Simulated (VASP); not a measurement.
**TlCl: optical spectrum**

What does the band structure of TlCl give for its optical response? The cell is of the CsCl type, one of the forms listed for this formula. The start is a cell from a database of measured crystal structures.

Main program and level: VASP 6.6.1; PBE; plane waves and PAW (Tl_d, Cl), in the first sound run; inputs show where later runs differ.

The database entry behind the starting cell differs from later determinations by our own check (0.1 to 0.3 % short, probably kX units), so it need not match the best structure at ambient conditions.

### Step 1. The structure

The structure is cubic, space group Pm-3m (No. 221). Conventional cell: a = 3.834 Å, b = 3.834 Å, c = 3.834 Å, α = 90.00°, β = 90.00°, γ = 90.00°. Tl has 8 Cl at 3.32 Å nearest. Nearest to Cl lie 8 Tl at 3.32 Å. Farther neighbours and most contacts between anions are not listed.

Coordinates:

```cif
data_structure
_symmetry_space_group_name_H-M 'Pm-3m'
_symmetry_Int_Tables_number 221
_cell_length_a 3.8340
_cell_length_b 3.8340
_cell_length_c 3.8340
_cell_angle_alpha 90.000
_cell_angle_beta 90.000
_cell_angle_gamma 90.000
_cell_volume 56.36
loop_
_atom_site_label
_atom_site_type_symbol
_atom_site_symmetry_multiplicity
_atom_site_Wyckoff_symbol
_atom_site_fract_x
_atom_site_fract_y
_atom_site_fract_z
_atom_site_occupancy
Tl1 Tl 1 a 0.00000 0.00000 0.00000 1
Cl1 Cl 1 b 0.50000 0.50000 0.50000 1
```

### Step 2. Ground state

The ground state comes first.

Input file INCAR:

```
SYSTEM = TlCl
PREC = Accurate
ENCUT = 400
EDIFF = 1E-07
NELM = 100
ISMEAR = 0
SIGMA = 0.05
LREAL = .FALSE.
ALGO = Normal
GGA = PE
NBANDS = 16
LORBIT = 11
LWAVE = .FALSE.
LCHARG = .FALSE.
KPAR = 4
```

Input file POSCAR:

```
TlCl
1.0
    3.8340000000      0.0000000000      0.0000000000
    0.0000000000      3.8340000000      0.0000000000
    0.0000000000      0.0000000000      3.8340000000
Tl Cl
1 1
Direct
    0.0000000000      0.0000000000      0.0000000000
    0.5000000000      0.5000000000      0.5000000000
```

Input file KPOINTS:

```
Automatic mesh
0
Gamma
6 6 6
0 0 0
```

PAW data sets: Tl_d and Cl (PBE family, release 64).

Launch:

```
$ mpirun -np 4 vasp_std
```

Log:

```text
[banner, memory and clock lines left out]
running    4 mpi-ranks, on    1 nodes
 distrk:  each k-point on    1 cores,    4 groups
 distr:  one band on    1 cores,    1 groups

 POSCAR found type information on POSCAR TlCl
 POSCAR found :  2 types and       2 ions
 LDA part: xc-table for (Slater+PW92), standard interpolation
 POSCAR, INCAR and KPOINTS ok, starting setup
 FFT: planning ... GRIDC
 FFT: planning ... GRID_SOFT
 FFT: planning ... GRID
 WAVECAR not read
 entering main loop
       N       E                     dE             d eps       ncg     rms          rms(c)
DAV:   1     0.841658884489E+02    0.84166E+02   -0.88334E+03   680   0.893E+02
DAV:   2    -0.351078629683E+01   -0.87677E+02   -0.85201E+02   840   0.211E+02
DAV:   3    -0.639302978717E+01   -0.28822E+01   -0.28787E+01   752   0.355E+01
DAV:   4    -0.641239877003E+01   -0.19369E-01   -0.19368E-01   848   0.341E+00
DAV:   5    -0.641268272223E+01   -0.28395E-03   -0.28395E-03   776   0.380E-01    0.321E+00
DAV:   6    -0.603235182836E+01    0.38033E+00   -0.69286E-01   704   0.450E+00    0.205E+00
DAV:   7    -0.600549418937E+01    0.26858E-01   -0.13257E-01   736   0.176E+00    0.128E+00
DAV:   8    -0.600469364422E+01    0.80055E-03   -0.22071E-02   728   0.103E+00    0.288E-01
DAV:   9    -0.600411793774E+01    0.57571E-03   -0.20255E-03   784   0.242E-01    0.120E-01
DAV:  10    -0.600431261921E+01   -0.19468E-03   -0.57191E-04   720   0.125E-01    0.541E-02
DAV:  11    -0.600430162055E+01    0.10999E-04   -0.36670E-05   808   0.394E-02    0.136E-02
DAV:  12    -0.600430178463E+01   -0.16408E-06   -0.30597E-06   752   0.114E-02    0.422E-03
DAV:  13    -0.600430188845E+01   -0.10382E-06   -0.83309E-07   784   0.477E-03    0.180E-03
DAV:  14    -0.600430177463E+01    0.11381E-06   -0.90609E-08   528   0.195E-03    0.433E-04
DAV:  15    -0.600430178418E+01   -0.95522E-08   -0.60542E-09   424   0.526E-04
   1 F= -.60043018E+01 E0= -.60043018E+01  d E =-.596436E-16
```

It took 3 s on 4 MPI ranks of Intel Xeon 6975P-C (Granite Rapids), shared host; peak memory 0.6 GiB; 9.3 s of CPU time.

Lines that name or quote the potential files are left out of all logs, and their timing lines are given in words.

OUTCAR, selected parts (step 2):

```text
ion  position               nearest neighbor table
   1  0.000  0.000  0.000-   2 3.32   2 3.32   2 3.32   2 3.32   2 3.32   2 3.32   2 3.32   2 3.32

  LATTYP: Found a simple cubic cell.
 ALAT       =     3.8340000000

 Subroutine GETGRP returns: Found 48 space group operations
 (whereof 48 operations were pure point group operations)

The static configuration has the point symmetry O_h .

 Found     20 irreducible k-points:

   k-points           NKPTS =     20   k-points in BZ     NKDIM =     20   number of bands    NBANDS=     16

   dimension x,y,z NGX =    28 NGY =   28 NGZ =   28
   dimension x,y,z NGXF=    56 NGYF=   56 NGZF=   56

   ENCUT  =  400.0 eV  29.40 Ry    5.42 a.u.   6.25  6.25  6.25*2*pi/ulx,y,z

   NELECT =      20.0000    total number of electrons

 k-points in reciprocal lattice and weights: Automatic mesh
   0.00000000  0.00000000  0.00000000       0.005
   0.16666667  0.00000000  0.00000000       0.028
   0.33333333  0.00000000  0.00000000       0.028
   0.50000000  0.00000000  0.00000000       0.014
   0.16666667  0.16666667  0.00000000       0.056
   0.33333333  0.16666667  0.00000000       0.111
   0.50000000  0.16666667  0.00000000       0.056
   0.33333333  0.33333333  0.00000000       0.056
   0.50000000  0.33333333  0.00000000       0.056
[...]
0.50000000  0.50000000  0.33333333       0.028
   0.50000000  0.50000000  0.50000000       0.005

 average (electrostatic) potential at core
       1 -85.2820       2 -91.3209

 E-fermi :   2.9904

 k-point     1 :       0.0000    0.0000    0.0000
  band No.  band energies     occupation
    ...
      6      -6.9736      2.00000
      7      -1.8396      2.00000
      8       1.1910      2.00000
      9       1.1910      2.00000
     10       1.1910      2.00000
     11      10.5396      0.00000
     12      10.5396      0.00000
     13      10.5396      0.00000
     14      10.5594      0.00000
     15      10.5594      0.00000
    ...

 k-point     2 :       0.1667    0.0000    0.0000
  band No.  band energies     occupation
    ...
      6      -6.9718      2.00000
      7      -2.0797      2.00000
      8       1.2928      2.00000
      9       1.2928      2.00000
     10       1.4183      2.00000
     11       8.3658      0.00000
     12      10.2248      0.00000
     13      10.2248      0.00000
     14      10.7270      0.00000
     15      12.1851      0.00000
    ...

 k-point     3 :       0.3333    0.0000    0.0000
  band No.  band energies     occupation
    ...
      6      -6.9680      2.00000
      7      -2.5223      2.00000
      8       1.5083      2.00000
      9       1.5083      2.00000
     10       2.0775      2.00000
     11       6.0563      0.00000
     12       9.5980      0.00000
     13       9.5980      0.00000
     14      11.1708      0.00000
     15      14.4336      0.00000
    ...

  Total        0.4201599      0.4201599      0.4201599      0.0000000     -0.0000000     -0.0000000
  in kB       11.9445243     11.9445243     11.9445243      0.0000000     -0.0000000     -0.0000000
  external PRESSURE =      11.9445243 kB  Pullay stress =       0.0000000 kB

  energy-cutoff  :      400.00
  volume of cell :       56.36
      direct lattice vectors                 reciprocal lattice vectors
     3.834000000  0.000000000  0.000000000     0.260824204  0.000000000  0.000000000
     0.000000000  3.834000000  0.000000000     0.000000000  0.260824204  0.000000000
     0.000000000  0.000000000  3.834000000     0.000000000  0.000000000  0.260824204

 POSITION                                       TOTAL-FORCE (eV/Angst)
 -----------------------------------------------------------------------------------
      0.00000      0.00000      0.00000         0.000000      0.000000      0.000000
      1.91700      1.91700      1.91700         0.000000      0.000000      0.000000
 -----------------------------------------------------------------------------------
    total drift:                               -0.000000      0.000000      0.000000

  FREE ENERGIE OF THE ION-ELECTRON SYSTEM (eV)
  ---------------------------------------------------
  free  energy   TOTEN  =        -6.0043017842 eV

  energy  without entropy=       -6.0043017842  energy(sigma->0) =       -6.00430178

 total charge
# of ion       s       p       d       tot
------------------------------------------
    1        1.316   0.120   9.669  11.104
    2        1.603   3.498   0.000   5.101
--------------------------------------------------
tot          2.919   3.617   9.669  16.205

[... 3 further parts left out ...]
```

The gap is read on the k-mesh alone, so it is an upper bound where the band edges lie off the mesh.

Numbers from this step:

```
free energy (TOTEN)            : -6.004 eV
Fermi energy                   : 2.990 eV
pressure                       : 1.194 GPa
gap on the k-mesh              : 2.081 eV
least direct gap on the k-mesh : 2.081 eV
```

The cell has a gap of 2.08 eV on this mesh. Spin-orbit coupling is left out, which can shift or reorder these edges.

### Step 3. Spectrum

LOPTICS sums the direct transitions; the mesh is finer and NBANDS larger than for the ground state.

INCAR: that of step 2 with these lines changed.

```diff
@@ -10,4 +10,3 @@
 GGA = PE
-NBANDS = 16
-LORBIT = 11
+NBANDS = 36
 LWAVE = .FALSE.
@@ -15 +14,4 @@
 KPAR = 4
+LOPTICS = .TRUE.
+NEDOS = 2000
+CSHIFT = 0.1
```

POSCAR is that of step 2.

Input file KPOINTS:

```
Automatic mesh
0
Gamma
9 9 9
0 0 0
```

Launch:

```
$ mpirun -np 4 vasp_std
```

Log:

```text
[... set-up lines as in an earlier step ...]
 entering main loop
       N       E                     dE             d eps       ncg     rms          rms(c)
DAV:   1     0.111374534011E+03    0.11137E+03   -0.72747E+03  2616   0.396E+02
DAV:   2    -0.200455358690E+01   -0.11338E+03   -0.10713E+03  3040   0.144E+02
DAV:   3    -0.638547431508E+01   -0.43809E+01   -0.43459E+01  3092   0.244E+01
DAV:   4    -0.641255019528E+01   -0.27076E-01   -0.27071E-01  2932   0.210E+00
DAV:   5    -0.641289889767E+01   -0.34870E-03   -0.34870E-03  2976   0.227E-01    0.321E+00
DAV:   6    -0.603398192197E+01    0.37892E+00   -0.34539E-01  2840   0.201E+00    0.203E+00
DAV:   7    -0.600645051299E+01    0.27531E-01   -0.74856E-02  3048   0.786E-01    0.127E+00
DAV:   8    -0.600499984882E+01    0.14507E-02   -0.14108E-02  2880   0.414E-01    0.299E-01
DAV:   9    -0.600453763189E+01    0.46222E-03   -0.80141E-04  2948   0.852E-02    0.134E-01
DAV:  10    -0.600467454333E+01   -0.13691E-03   -0.22485E-04  2808   0.432E-02    0.276E-02
DAV:  11    -0.600467985441E+01   -0.53111E-05   -0.10638E-05  3124   0.108E-02    0.232E-02
DAV:  12    -0.600467810775E+01    0.17467E-05   -0.29659E-06  2888   0.467E-03    0.361E-03
DAV:  13    -0.600467800638E+01    0.10137E-06   -0.27077E-07  2928   0.167E-03    0.126E-03
DAV:  14    -0.600467803327E+01   -0.26894E-07   -0.71116E-08  2188   0.868E-04
   1 F= -.60046780E+01 E0= -.60046780E+01  d E =-.203373E-10
 optical routines
 imaginary and real dielectric function
 recalculating local potential from charge density
 direction            1
 direction            2
 direction            3
```

The job ended after 7 s (4 MPI ranks; peak memory 0.8 GiB; 25 s of CPU time).

OUTCAR, selected parts (step 3):

```text
The static configuration has the point symmetry O_h .

 Found     35 irreducible k-points:

   k-points           NKPTS =     35   k-points in BZ     NKDIM =     35   number of bands    NBANDS=     36

   NELECT =      20.0000    total number of electrons

 E-fermi :   2.8102

 k-point     1 :       0.0000    0.0000    0.0000
  band No.  band energies     occupation
    ...
      6      -6.9737      2.00000
      7      -1.8397      2.00000
      8       1.1905      2.00000
      9       1.1905      2.00000
     10       1.1905      2.00000
     11      10.5395      0.00000
     12      10.5395      0.00000
     13      10.5395      0.00000
     14      10.5591      0.00000
     15      10.5591      0.00000
    ...

 k-point     2 :       0.1111    0.0000    0.0000
  band No.  band energies     occupation
    ...
      6      -6.9728      2.00000
      7      -1.9538      2.00000
      8       1.2377      2.00000
      9       1.2377      2.00000
     10       1.2918      2.00000
     11       9.1665      0.00000
     12      10.3924      0.00000
     13      10.3924      0.00000
     14      10.6345      0.00000
     15      11.6135      0.00000
    ...

  Total        0.4180455      0.4180455      0.4180455      0.0000000      0.0000000      0.0000000
  in kB       11.8844144     11.8844144     11.8844144      0.0000000      0.0000000      0.0000000
  external PRESSURE =      11.8844144 kB  Pullay stress =       0.0000000 kB

  FREE ENERGIE OF THE ION-ELECTRON SYSTEM (eV)
  ---------------------------------------------------
  free  energy   TOTEN  =        -6.0046780333 eV

  energy  without entropy=       -6.0046780333  energy(sigma->0) =       -6.00467803

 plasma frequency squared (from intraband transitions) (eV^2)
  --------------------------------------------------------------------------------------
       0.000      -0.000      -0.000
      -0.000       0.000      -0.000
      -0.000       0.000       0.000

[... 7 parts as in an earlier step ...]

[... 6 further parts left out ...]
```

These are independent-particle spectra without excitons or local fields, and fine structure depends on the mesh and on CSHIFT.

Numbers from this step:

- free energy (TOTEN): -6.005 eV
- Fermi energy: 2.810 eV
- pressure: 1.188 GPa
- gap on the k-mesh: 2.371 eV
- least direct gap on the k-mesh: 2.371 eV

The imaginary dielectric function, xx has structure finer than the step of the table below, so its rows give means over 1 eV, whole bins alone (the curve runs from 0 to 25.0 eV). Peaks (eV: height): 5.1: 12.9, 10.5: 2.90.

Absorption under the direct gap is the tail of the CSHIFT broadening, and fine structure depends on the mesh. The imaginary dielectric function, xx by photon energy; means over each step:

```
photon energy (eV)  imaginary dielectric function, xx
                 1                             0.0433
                 2                              0.318
                 3                               1.65
                 4                               4.37
                 5                               10.0
                 6                               6.74
                 7                               4.06
                 8                               3.53
                 9                               1.63
                10                               2.32
                11                               1.98
                12                               1.19
                13                               1.65
                14                               1.73
                15                               1.39
                16                               1.27
                17                               1.13
                18                              0.588
                19                              0.641
                20                              0.436
                21                              0.321
                22                              0.309
                23                              0.349
                24                              0.413
```

Real dielectric function, xx against photon energy:

```
photon energy (eV)  real dielectric function, xx
               0.0                          5.76
               0.5                          5.81
               1.0                          5.95
               1.5                          6.24
               2.0                          6.80
               2.5                          7.29
               3.0                          7.20
               3.5                          8.04
               4.0                          9.81
               4.5                          7.64
               5.0                          7.74
               5.5                         -1.00
               6.0                        -0.625
               6.5                         -1.44
               7.0                        -0.338
               7.5                        -0.417
               8.0                        -0.632
               8.5                         -1.10
               9.0                        -0.446
               9.5                         0.771
              10.0                          1.04
              10.5                         0.134
              11.0                        -0.406
              11.5                        -0.129
              12.0                         0.372
              12.5                         0.701
              13.0                         0.606
              13.5                         0.702
              14.0                         0.159
              14.5                         0.289
              15.0                       -0.0622
              15.5                         0.370
              16.0                         0.143
              16.5                         0.173
              17.0                        -0.301
              17.5                        -0.212
              18.0                         0.107
              18.5                         0.247
              19.0                         0.357
              19.5                         0.115
              20.0                         0.162
              20.5                         0.326
              21.0                         0.422
              21.5                         0.474
              22.0                         0.566
              22.5                         0.578
              23.0                         0.744
              23.5                         0.650
              24.0                         0.692
              24.5                         0.718
```

[end of part 1 of 3]

[Lines on the potential files, build, host, timing and source positions are cut from VASP's logs without a mark.]

[Logs are printed without paths, hosts, clocks, repeated set-up lines and the standing remarks that a program may print on its own settings, such as how far it seeks lower states.]

[Hosts, paths, dates, database ids (printed as entryN), source tags and the programs' standing remarks are cut or masked in the printed files.]
